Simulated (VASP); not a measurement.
# The (0 0 1) face of ZrSiTe in VASP, part 2 of 2

Wanted: how the (0 0 1) face of ZrSiTe relaxes, and what it costs to take an electron out. The start is a cell from a database of measured crystal structures.

VASP 6.6.1; PBE; plane waves and PAW (Te, Zr_sv, Si).

Still holding for the runs below: The gap is under twice the smearing width, so the edge states are partly filled and the run can't tell a small gap from a semimetal.

So far. Step 2 (Relaxing the slab): The run ended after 7 ionic steps, 0.024 eV below its first step, once the forces on the free atoms met EDIFFG = -0.03. Step 3 (Vacuum level and density of states): The vacuum level lies 5.08 eV above the Fermi level at the upper face; the two faces differ by 0.04 eV, the step that the slab's dipole of 0.003 e·Å makes.

### 5. The slab in a field, field -0.2 (continued)

The planar average of the electrostatic potential oscillates, so the rows of the table below give means over windows of 1 Å about each position, cut where the curve ends. Its maxima inside the range that stand out by 2 % of the span (Å: eV): 5.0: 4.73, 9.9: -0.454, 12.0: -0.512, 15.7: 2.12, 19.4: -0.502, 21.5: -0.548, 23.1: -10.3, 30.9: 6.24. Its minima: 0.4: 3.87, 7.6: -15.1, 11.0: -19.6, 14.2: -15.3, 17.1: -15.4, 20.4: -19.6, 22.6: -11.5, 23.9: -14.6.

Zero at the Fermi level. The planar average of the electrostatic potential by height; means over each step:

```tsv
height (Å)	planar average of the electrostatic potential (eV)
0	4.25
1	3.98
2	4.18
3	4.38
4	4.58
5	4.71
6	3.81
7	-7.39
8	-13.5
9	-9.39
10	-3.25
11	-15.5
12	-2.65
13	-10.7
14	-14.1
15	-5.38
16	-0.691
17	-13.7
18	-12.2
19	-4.41
20	-11.1
21	-8.27
22	-5.95
23	-11.1
24	-12.4
25	1.24
26	5.04
27	5.45
28	5.66
29	5.86
30	6.06
31	6.10
```

Force by atom:

```tsv
atom	x (eV/Å)	y (eV/Å)	z (eV/Å)	size
Te1	0.000	0.000	-0.506	0.506
Te2	0.000	0.000	0.022	0.022
Te3	0.000	0.000	-0.005	0.005
Te4	0.000	0.000	0.000	0.000
Zr5	0.000	0.000	0.523	0.523
Zr6	0.000	0.000	-0.114	0.114
Zr7	0.000	0.000	0.014	0.014
Zr8	0.000	0.000	0.031	0.031
Si9	0.000	0.000	0.005	0.005
Si10	0.000	0.000	0.005	0.005
Si11	0.000	0.000	0.012	0.012
Si12	0.000	0.000	0.012	0.012
```

VASP counts the dipole in electrons times Å, so a positive number points the physical dipole along −c. A positive EFIELD is likewise a physical field along −c.

Energy at zero smearing: -77.86906 eV.

### 6. The slab in a field, field -0.1

INCAR reads:

```
SYSTEM = ZrSiTe
PREC = Normal
ENCUT = 300
EDIFF = 1E-06
NELM = 120
ISMEAR = 0
SIGMA = 0.05
LREAL = .FALSE.
ALGO = Fast
GGA = PE
NBANDS = 56
LORBIT = 11
LWAVE = .FALSE.
LCHARG = .FALSE.
KPAR = 2
IDIPOL = 3
LDIPOL = .TRUE.
DIPOL = 0.5 0.5 0.5
EFIELD = -0.1
LVHAR = .TRUE.
```

POSCAR reads:

```
ZrSiTe
1.0
    3.6974000000      0.0000000000      0.0000000000
    0.0000000000      3.6974000000      0.0000000000
    0.0000000000      0.0000000000     31.3556616000
Te Zr Si
4 4 4
Direct
    0.5000000000      0.0000000000      0.2391912500
    0.0000000000      0.5000000000      0.4575780200
    0.5000000000      0.0000000000      0.5421538938
    0.0000000000      0.5000000000      0.7633127305
    0.0000000000      0.5000000000      0.2805216000
    0.5000000000      0.0000000000      0.4162476700
    0.0000000000      0.5000000000      0.5833777810
    0.5000000000      0.0000000000      0.7187887660
    0.0000000000      0.0000000000      0.3483846400
    0.5000000000      0.5000000000      0.3483846400
    0.0000000000      0.0000000000      0.6514249463
    0.5000000000      0.5000000000      0.6514249463
```

KPOINTS reads:

```
Automatic mesh
0
Gamma
4 4 1
0 0 0
```

The projector-augmented-wave data sets are Te, Zr_sv and Si (PBE family, release 64).

Run with:

```sh
mpirun -np 2 vasp_std
```

The job ended after 55 s (2 MPI ranks of Intel Xeon Platinum 8375C at 2.90GHz (Ice Lake), shared host; peak memory 0.4 GiB; 1.7 min of CPU time).

Numbers from this step:

```yaml
electronic_cycles: 40
free_energy_toten: -77.8537 eV
energy_at_zero_smearing: -77.8480 eV
fermi_energy: 3.169 eV
dipole_moment: 0, 0, -0.1390 e·Å
gap_on_the_k_mesh: 0.02890 eV
least_direct_gap_on_the_k_mesh: 0.02890 eV
```

The planar average of the electrostatic potential oscillates, so the rows of the table below give means over windows of 2 Å about each position, cut where the curve ends. Its maxima inside the range that stand out by 2 % of the span (Å: eV): 9.9: -0.453, 12.0: -0.512, 15.7: 2.12, 19.4: -0.501, 21.5: -0.549, 23.1: -10.3. Its minima: 7.6: -15.1, 11.0: -19.6, 14.2: -15.3, 17.1: -15.4, 20.4: -19.6, 22.6: -11.5, 23.9: -14.6.

Zero at the Fermi level. Table of planar average of the electrostatic potential by height; means over each step:

```tsv
height (Å)	planar average of the electrostatic potential (eV)
0	4.57
2	4.61
4	4.80
6	2.47
8	-12.6
10	-7.70
12	-7.14
14	-12.6
16	-3.64
18	-11.7
20	-9.40
22	-6.39
24	-9.28
26	4.69
28	5.37
30	5.57
```

Force by atom:

```tsv
atom	x (eV/Å)	y (eV/Å)	z (eV/Å)	size
Te1	0.000	0.000	-0.503	0.503
Te2	0.000	0.000	0.025	0.025
Te3	0.000	0.000	-0.002	0.002
Te4	0.000	0.000	0.000	0.000
Zr5	0.000	0.000	0.510	0.510
Zr6	0.000	0.000	-0.116	0.116
Zr7	0.000	0.000	0.016	0.016
Zr8	0.000	0.000	0.022	0.022
Si9	0.000	0.000	0.010	0.010
Si10	0.000	0.000	0.010	0.010
Si11	0.000	0.000	0.014	0.014
Si12	0.000	0.000	0.014	0.014
```

Energy at zero smearing: -77.84803 eV.

### 7. The slab in a field, field 0.1

INCAR: that of step 6 with these lines changed.

```diff
@@ -18,3 +18,3 @@
 DIPOL = 0.5 0.5 0.5
-EFIELD = -0.1
+EFIELD = 0.1
 LVHAR = .TRUE.
```

POSCAR is that of step 6.

KPOINTS is that of step 6.

Run with:

```sh
mpirun -np 2 vasp_std
```

Run time: 56 s. Hardware: 2 MPI ranks; peak memory 0.4 GiB.

Energy at zero smearing: -77.84869 eV.

### 8. The series together

Times are for 2 MPI ranks of Intel Xeon Platinum 8375C at 2.90GHz (Ice Lake), shared host. The runs compared:

```tsv
no.	field	electronic cycles	VBM (eV)	CBM (eV)	gap on the k-mesh (eV)	time	memory (GiB)
1	-0.2	46	3.157	3.187	0.02960	63 s	0.4
2	-0.1	40	3.156	3.185	0.02890	55 s	0.4
3	0.1	38	3.152	3.180	0.02780	56 s	0.4
```

The planar average of the electrostatic potential (-0.2) oscillates, so the rows of the table below give means over windows of 2 Å about each position, cut where the curve ends. Its maxima inside the range that stand out by 2 % of the span (Å: eV): 5.0: 4.73, 9.9: -0.454, 12.0: -0.512, 15.7: 2.12, 19.4: -0.502, 21.5: -0.548, 23.1: -10.3, 30.9: 6.24. Its minima: 0.4: 3.87, 7.6: -15.1, 11.0: -19.6, 14.2: -15.3, 17.1: -15.4, 20.4: -19.6, 22.6: -11.5, 23.9: -14.6.

The runs together. Table of planar average of the electrostatic potential by height; means over each step:

```tsv
height (Å)	-0.2 (eV)	-0.1 (eV)	0.1 (eV)
0	4.09	4.57	5.52
2	4.18	4.61	5.47
4	4.57	4.80	5.26
6	2.42	2.47	2.59
8	-12.6	-12.6	-12.6
10	-7.70	-7.70	-7.69
12	-7.14	-7.14	-7.14
14	-12.6	-12.6	-12.6
16	-3.64	-3.64	-3.64
18	-11.7	-11.7	-11.7
20	-9.40	-9.40	-9.39
22	-6.38	-6.39	-6.39
24	-9.26	-9.28	-9.30
26	4.79	4.69	4.49
28	5.66	5.37	4.79
30	6.06	5.57	4.60
```

### 9. Derived quantities

This step: slab, PBE; plane waves and PAW (VASP 6.6.1).

This step runs nothing: it gathers the runs above.

Numbers from this step:

| Item | Value |
| --- | --- |
| polarisability per area of the slab or monolayer | 1.499 Å |

VASP counts both for electrons: a positive EFIELD is a field along -c, and a positive dipole, in electrons times A, points along -c. Field, by row:

```tsv
EFIELD (eV/Å)	dipole along z (e Å)	energy change (eV)
-0.2	-0.2814	-0.02782
-0.1	-0.139	-0.006791
0	0.003225	0
0.1	0.1457	-0.007447
```

The polarisability is the slope of the dipole against the field, as a volume for each unit of area.

### 10. What came out

| Item | Value |
| --- | --- |
| work function of the slab | 5.08 eV |
| polarisability per area of the slab or monolayer | 1.50 Å |

The work function is 5.08 eV at the upper face and 5.04 eV at the lower, which was held as cut. The crystal is layered and no dispersion term is used, so the spacing and binding between its layers, and what hangs on them, are unreliable. The atom that ends on top (Te) moved outwards by 0.08 Å. Spin-orbit coupling is left out, which matters for the heavy elements here. The cell in the plane was kept as given and was not relaxed here.

[Lines on the potential files, build, host, timing and source positions are cut from VASP's logs without a mark.]

[Logs are printed without paths, hosts, clocks, repeated set-up lines and the standing remarks that a program may print on its own settings, such as how far it seeks lower states.]

[Hosts, paths, dates, database ids (printed as entryN), source tags and the programs' standing remarks are cut or masked in the printed files.]

[In band tables of VASP the shares of atoms and orbitals are scaled to a sum of 1 inside the atoms' spheres.]

[Runs that stopped without an error message from VASP are left out.]
